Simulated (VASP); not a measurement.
# LiMg2 (P1) in VASP: notebook

The runs below take LiMg2 through single point, with PBEsol.

Program: VASP 6.6.1. These are calculated values, not measurements. Logs are shortened: lines on timing, memory, paths and dates and some standing lists are left out, and cuts for length are marked.

## Step 1: The cell of the first run

The typed cell holds 3 atoms: a = 5.703 Å, b = 5.614 Å, c = 3.418 Å, α = 107.49°, β = 108.32°, γ = 35.56°.

## Step 2: Single point, PBEsol

Input file INCAR:

```
SYSTEM = LiMg2
PREC     = Accurate       ! precision mode
ENCUT    = 520            ! plane-wave cutoff, eV
EDIFF    = 1E-6           ! SCF threshold, eV
ISMEAR   = 0              ! smearing method
SIGMA    = 0.1            ! smearing width, eV
LREAL    = .FALSE.        ! projectors in reciprocal space
LASPH    = .TRUE.         ! aspherical terms in the spheres
NELM     = 100            ! most SCF steps
ALGO     = Normal         ! electronic algorithm
ISIF     = 2              ! what is computed and relaxed
LWAVE    = .FALSE.        ! write WAVECAR
LCHARG   = .TRUE.         ! write CHGCAR
GGA      = PS             ! functional
LELF     = .TRUE.         ! ELF
LVHAR    = .TRUE.       
NBANDS   = 10             ! bands
```

Input file KPOINTS:

```
regular mesh
0
G
  1 1 1
  0 0 0
```

Input file POSCAR:

```
LiMg2
1.0
    5.4110695892     -1.8009117606     -0.0311525830
    5.3648309508      1.6555172461      0.0083656881
   -1.0963250381      0.0523011650      3.2373463812
Li Mg
1 2
Direct
    0.4830778819      0.5097273964      0.4905383445
    0.8383738594      0.8507233062      0.8405603682
    0.1702219896      0.1456674872      0.1499823969
```

Potentials or basis: VASP PAW PBE potentials, release 64 (Li_sv, Mg).

Run with:

```console
cat potpaw_PBE.64/Li_sv/POTCAR potpaw_PBE.64/Mg/POTCAR > POTCAR
mpirun -np 1 vasp_gam > vasp.out
```

OUTCAR:

```text
SYSTEM = LiMg2
   PREC = Accurate
   ENCUT = 520
   EDIFF = 1E-6
   ISMEAR = 0
   LREAL = .FALSE.
   LASPH = .TRUE.
   NELM = 100
   ISIF = 2
   GGA = PS

 ion  position               nearest neighbor table
   1  0.483  0.510  0.491-   2 2.84   3 2.85   2 2.86   3 2.89   2 2.90   2 2.92   3 2.97   3 3.05

   2  0.838  0.851  0.841-   1 2.84   1 2.86   1 2.90   1 2.92   3 3.04   3 3.07   3 3.10   3 3.13
                             3 3.20
   3  0.170  0.146  0.150-   1 2.85   1 2.89   1 2.97   2 3.04   1 3.05   2 3.07   2 3.10   2 3.13
                             2 3.20

  LATTYP: Found a triclinic cell.
 ALAT       =     3.4183439840
 B/A-ratio  =     1.4004316279
 C/A-ratio  =     1.6463345628
 COS(alpha) =     0.0030918490
 COS(beta)  =     0.3075831958
 COS(gamma) =     0.6921027864

  Lattice vectors:

 A1 = (  -1.0963250381,   0.0523011650,   3.2373463812)
 A2 = (  -1.0500863997,  -3.4041278417,   3.1978281101)
 A3 = (   4.2685059127,   1.7078184111,   3.2457120693)

Analysis of symmetry for initial positions (statically):
=====================================================================
 Subroutine PRICEL returns:
 Original cell was already a primitive cell.

 Routine SETGRP: Setting up the symmetry group for a
 triclinic supercell.

 Subroutine GETGRP returns: Found  1 space group operations
 (whereof  1 operations were pure point group operations)
 out of a pool of  2 trial point group operations.

The static configuration has the point symmetry C_1 .

Analysis of symmetry for dynamics (positions and initial velocities):
=====================================================================
 Subroutine PRICEL returns:
 Original cell was already a primitive cell.

 Routine SETGRP: Setting up the symmetry group for a
 triclinic supercell.

 Subroutine GETGRP returns: Found  1 space group operations
 (whereof  1 operations were pure point group operations)
 out of a pool of  2 trial point group operations.

The dynamic configuration has the point symmetry C_1 .

 Subroutine INISYM returns: Found  1 space group operations
 (whereof  1 operations are pure point group operations),
 and found     1 'primitive' translations

----------------------------------------------------------------------------------------

                                     Primitive cell

  volume of cell :      60.2273

  direct lattice vectors                    reciprocal lattice vectors
     5.411069589 -1.800911761 -0.031152583     0.088980325 -0.288523410  0.034794383
     5.364830951  1.655517246  0.008365688     0.096775803  0.290289480  0.028083266
    -1.096325038  0.052301165  3.237346381     0.000606166 -0.003526568  0.309157217

  length of vectors
     5.702975342  5.614465110  3.418343984     0.303930758  0.307281968  0.309177925

  position of ions in fractional coordinates (direct lattice)
     0.483077882  0.509727396  0.490538345
     0.838373859  0.850723306  0.840560368
     0.170221990  0.145667487  0.149982397

  ion indices of the primitive-cell ions
   primitive index   ion index
                 1           1
                 2           2
                 3           3

----------------------------------------------------------------------------------------

 KPOINTS: regular mesh

Automatic generation of k-mesh.
 Grid dimensions read from file:
 generate k-points for:    1    1    1

 Generating k-lattice:

  Cartesian coordinates                     Fractional coordinates (reciprocal lattice)
     0.088980325 -0.288523410  0.034794383     1.000000000  0.000000000  0.000000000
     0.096775803  0.290289480  0.028083266    -0.000000000  1.000000000  0.000000000
     0.000606166 -0.003526568  0.309157217     0.000000000  0.000000000  1.000000000

  Length of vectors
     0.303930758  0.307281968  0.309177925

  Shift w.r.t. Gamma in fractional coordinates (k-lattice)
     0.000000000  0.000000000  0.000000000

 Subroutine IBZKPT returns following result:
 ===========================================

 Found      1 irreducible k-points:

 Following reciprocal coordinates:
            Coordinates               Weight
  0.000000  0.000000  0.000000      1.000000
   k-points           NKPTS =      1   k-points in BZ     NKDIM =      1   number of bands    NBANDS=     10
   number of dos      NEDOS =    301   number of ions     NIONS =      3
   total plane-waves  NPLWV =  49392
   dimension x,y,z NGX =    42 NGY =   42 NGZ =   28
   dimension x,y,z NGXF=    84 NGYF=   84 NGZF=   56
   ions per type =               1   2
   NGX,Y,Z   is equivalent  to a cutoff of  12.24, 12.44, 13.62 a.u.
   NGXF,Y,Z  is equivalent  to a cutoff of  24.49, 24.87, 27.23 a.u.
 SYSTEM =  LiMg2
   PREC   = accura    normal or accurate (medium, high low for compatibility)
   ISTART =      0    job   : 0-new  1-cont  2-samecut
   ICHARG =      2    charge: 1-file 2-atom 10-const
   ISPIN  =      1    spin polarized calculation?
   LNONCOLLINEAR =      F non collinear calculations
   LSORBIT =      F    spin-orbit coupling
   LASPH  =      T    aspherical Exc in radial PAW
   ENCUT  =  520.0 eV  38.22 Ry    6.18 a.u.  10.60 10.44  6.36*2*pi/ulx,y,z
   NELM   =    100;   NELMIN=  2; NELMDL= -5     # of ELM steps
   EDIFF  = 0.1E-05   stopping-criterion for ELM
   LREAL  =      F    real-space projection
   EDIFFG = 0.1E-04   stopping-criterion for IOM
   NSW    =      0    number of steps for IOM
   IBRION =     -1    ionic relax: 0-MD 1-quasi-New 2-CG
   NFREE  =      0    steps in history (QN), initial steepest desc. (CG)
   ISIF   =      2    stress and relaxation
   ISYM   =      2    0-nonsym 1-usesym 2-fastsym
   POTIM  = 0.5000    time-step for ionic-motion
   TEBEG  =    0.0;   TEEND  =   0.0 temperature during run
   PSTRESS=    0.0 pullay stress
   NELECT =       7.0000    total number of electrons
   NUPDOWN=      -1.0000    fix difference up-down
   EMIN   =  10.00;   EMAX   =-10.00  energy-range for DOS
   EFERMI =   0.00;   METHOD = LEGACY
   ISMEAR =     0;   SIGMA  =   0.10  broadening in eV -4-tet -1-fermi 0-gaus
   EFERMI_NEDOS =   21; number of points for ismear=-14 and -15
   IALGO  =     38    algorithm
   IMIX   =      4    mixing-type and parameters
     AMIX     =   0.40;   BMIX     =  1.00
     AMIX_MAG =   1.60;   BMIX_MAG =  1.00
  volume/ion in A,a.u.               =      20.08       135.48
  Fermi-wavevector in a.u.,A,eV,Ry     =   0.798932  1.509762  8.684490  0.638292
  Thomas-Fermi vector in A             =   1.905938
   LORBIT       =      0    0 simple, 1 ext, 2 COOP (PROOUT), +10 PAW based schemes
   GGA     = PS    functional components
   LHFCALC =     F    Hartree Fock is set to
   AEXX    =    0.0000 exact exchange contribution
   IVDW    =     0    specifies the selected vdW correction
   LEPSILON=     F    determine dielectric tensor
   LRPA    =     F    only Hartree local field effects (RPA)
 non-spin polarized calculation
 Gauss-broadening in eV      SIGMA  =   0.10
  energy-cutoff  :      520.00
  volume of cell :       60.23
 maximum number of plane-waves:       815
 NGX is ok and might be reduce to    42
   NGX = 21   NGY = 21   NGZ = 13

 number of electron       6.9999999 magnetization

 Free energy of the ion-electron system (eV)
  ---------------------------------------------------
  ext. energy  EPLUGINS =         0.00000000
  ---------------------------------------------------
  free energy    TOTEN  =        -8.66401305 eV

  energy without entropy =       -8.60759130  energy(sigma->0) =       -8.63580218

 E-fermi :   1.6026     XC(G=0):  -8.3756

 val. band max:        1.6026365335   @ k =   0.0000   0.0000   0.0000
 cond. band min:       7.9700211686   @ k =   0.0000   0.0000   0.0000
 fundamental gap:      6.3673846351
 Fermi energy:         1.6026372839

 k-point     1 :       0.0000    0.0000    0.0000
  band No.  band energies     occupation
      1     -42.8619      2.00000
      2      -4.0229      2.00000
      3       1.2878      1.99999
      4       1.6026      1.00001
      5       7.9700      0.00000
      6       8.2983      0.00000
      7       8.3361      0.00000
      8       8.4175      0.00000
      9       8.6543      0.00000
     10       9.5603      0.00000

------------------------ aborting loop because EDIFF is reached ----------------------------------------

  FORCE on cell =-STRESS in cart. coord.  units (eV):
  Direction    XX          YY          ZZ          XY          YZ          ZX
  --------------------------------------------------------------------------------------
  -------------------------------------------------------------------------------------
  Total       16.5493442    -11.7756826     -8.4707535      0.4869493     -0.1733850      9.6137412
  in kB      440.2485541   -313.2587720   -225.3404677     12.9539099     -4.6124191    255.7464261
  external PRESSURE =     -32.7835619 kB  Pullay stress =       0.0000000 kB

 VOLUME and BASIS-vectors are now :
 -----------------------------------------------------------------------------
  energy-cutoff  :      520.00
  volume of cell :       60.23
      direct lattice vectors                 reciprocal lattice vectors
     5.411069589 -1.800911761 -0.031152583     0.088980325 -0.288523410  0.034794383
     5.364830951  1.655517246  0.008365688     0.096775803  0.290289480  0.028083266
    -1.096325038  0.052301165  3.237346381     0.000606166 -0.003526568  0.309157217

 POSITION                                       TOTAL-FORCE (eV/Angst)
 -----------------------------------------------------------------------------------
      4.81078     -0.00046      1.57726         0.167214     -0.116775      0.068005
      8.17896     -0.05749      2.70218        -0.101832     -0.028499     -0.050462
      1.53814     -0.05756      0.48146        -0.065382      0.145274     -0.017544
 -----------------------------------------------------------------------------------
    total drift:                                0.000319      0.000076      0.000120

  FREE ENERGIE OF THE ION-ELECTRON SYSTEM (eV)
  ---------------------------------------------------
  free  energy   TOTEN  =        -8.6640130513 eV

  energy  without entropy=       -8.6075913033  energy(sigma->0) =       -8.63580218
```

Wall time 9.7 s (1 thread of AMD EPYC 7R43 (Zen 3), shared host); peak memory 0.16 GiB.

What came out:

- Free energy: -8.6640 eV
- Largest force: 0.215 eV/Å
- Band gap on the k mesh: zero (an odd number of electrons rules out a gap without spin polarisation)

Forces on the atoms (eV/Å):
```
Li   0.167 -0.117  0.068
Mg  -0.102 -0.028 -0.050
Mg  -0.065  0.145 -0.018
```

Levels at points of the mesh, in eV from the Fermi level:
| k point | band 1 | band 2 | band 3 | band 4 | band 5 | band 6 | band 7 | band 8 |
| --- | --- | --- | --- | --- | --- | --- | --- | --- |
| (0.00, 0.00, 0.00) | -44.46 | -5.63 | -0.31 | 0.00 | 6.37 | 6.70 | 6.73 | 6.81 |

Caveat: the k points lie up to 1.94 Å⁻¹ apart, too coarse for converged energies and pressures of a metal; the cutoff is under 1.25 times the usual one of these potentials, so pressure, stress and relaxed cells hold a basis-set (Pulay) error; the PAW data sets were made with another functional, which shifts forces and pressure a little.

## Step 3: Single point, PBEsol

Input file INCAR:

```
SYSTEM = LiMg2
  ALGO = Normal
  EDIFF = 1E-6
  ENCUT = 520
  GGA = PS
  ISIF = 2
  ISMEAR = 0
  LASPH = .True.
  LCHARG = .True.
  LELF = .True.
  LREAL = .False.
  LVHAR = .True.
  LWAVE = .False.
  NBANDS = 10
  NELM = 80
  PREC = Accurate
  SIGMA = 0.1
```

Input file KPOINTS:

```
k-points
0
Gamma
  2 2 2
  0 0 0
```

POSCAR is that of step 2.

Potentials or basis: VASP PAW PBE potentials, release 64 (Li_sv, Mg).

Run with:

```console
cat potpaw_PBE.64/Li_sv/POTCAR potpaw_PBE.64/Mg/POTCAR > POTCAR
mpirun -np 1 vasp_std > vasp.out
```

Wall time 20 s (1 thread of AMD EPYC 7R43 (Zen 3), shared host); peak memory 0.17 GiB.

Results (log left out):

```yaml
Free_energy: -5.1179 eV
Largest_force: 0.212 eV/Å
Band_gap_on_the_k_mesh: zero (an odd number of electrons rules out a gap without spin polarisation)
```

Forces on the atoms (eV/Å):
```
Li   0.059 -0.111  0.042
Mg  -0.186 -0.050 -0.088
Mg   0.126  0.161  0.046
```

Levels at points of the mesh, in eV from the Fermi level:
| k point | band 1 | band 2 | band 3 | band 4 | band 5 | band 6 | band 7 | band 8 |
| --- | --- | --- | --- | --- | --- | --- | --- | --- |
| (0.00, 0.00, 0.00) | -45.72 | -6.37 | -1.19 | -0.75 | 5.46 | 5.81 | 6.03 | 6.11 |
| (0.50, 0.00, 0.00) | -45.71 | -3.49 | -2.85 | -0.96 | 0.67 | 4.28 | 5.21 | 7.45 |
| (0.00, 0.50, 0.00) | -45.71 | -3.47 | -2.74 | -1.13 | 0.43 | 4.59 | 5.57 | 7.34 |
| (0.50, 0.50, 0.00) | -45.72 | -5.50 | -4.41 | 4.47 | 4.78 | 4.92 | 5.06 | 5.25 |
| (0.00, 0.00, 0.50) | -45.71 | -3.40 | -2.72 | -1.02 | 0.59 | 4.55 | 5.51 | 7.17 |
| (0.50, 0.00, 0.50) | -45.71 | -1.22 | -0.06 | 0.35 | 0.47 | 1.14 | 1.98 | 3.85 |
| (0.00, 0.50, 0.50) | -45.71 | -0.93 | 0.06 | 0.17 | 0.28 | 0.75 | 1.81 | 4.10 |
| (0.50, 0.50, 0.50) | -45.71 | -3.41 | -2.75 | -0.96 | 0.66 | 4.45 | 5.40 | 7.26 |

Caveat: the k points lie up to 0.97 Å⁻¹ apart, too coarse for converged energies and pressures of a metal; the cutoff is under 1.25 times the usual one of these potentials, so pressure, stress and relaxed cells hold a basis-set (Pulay) error; the PAW data sets were made with another functional, which shifts forces and pressure a little.
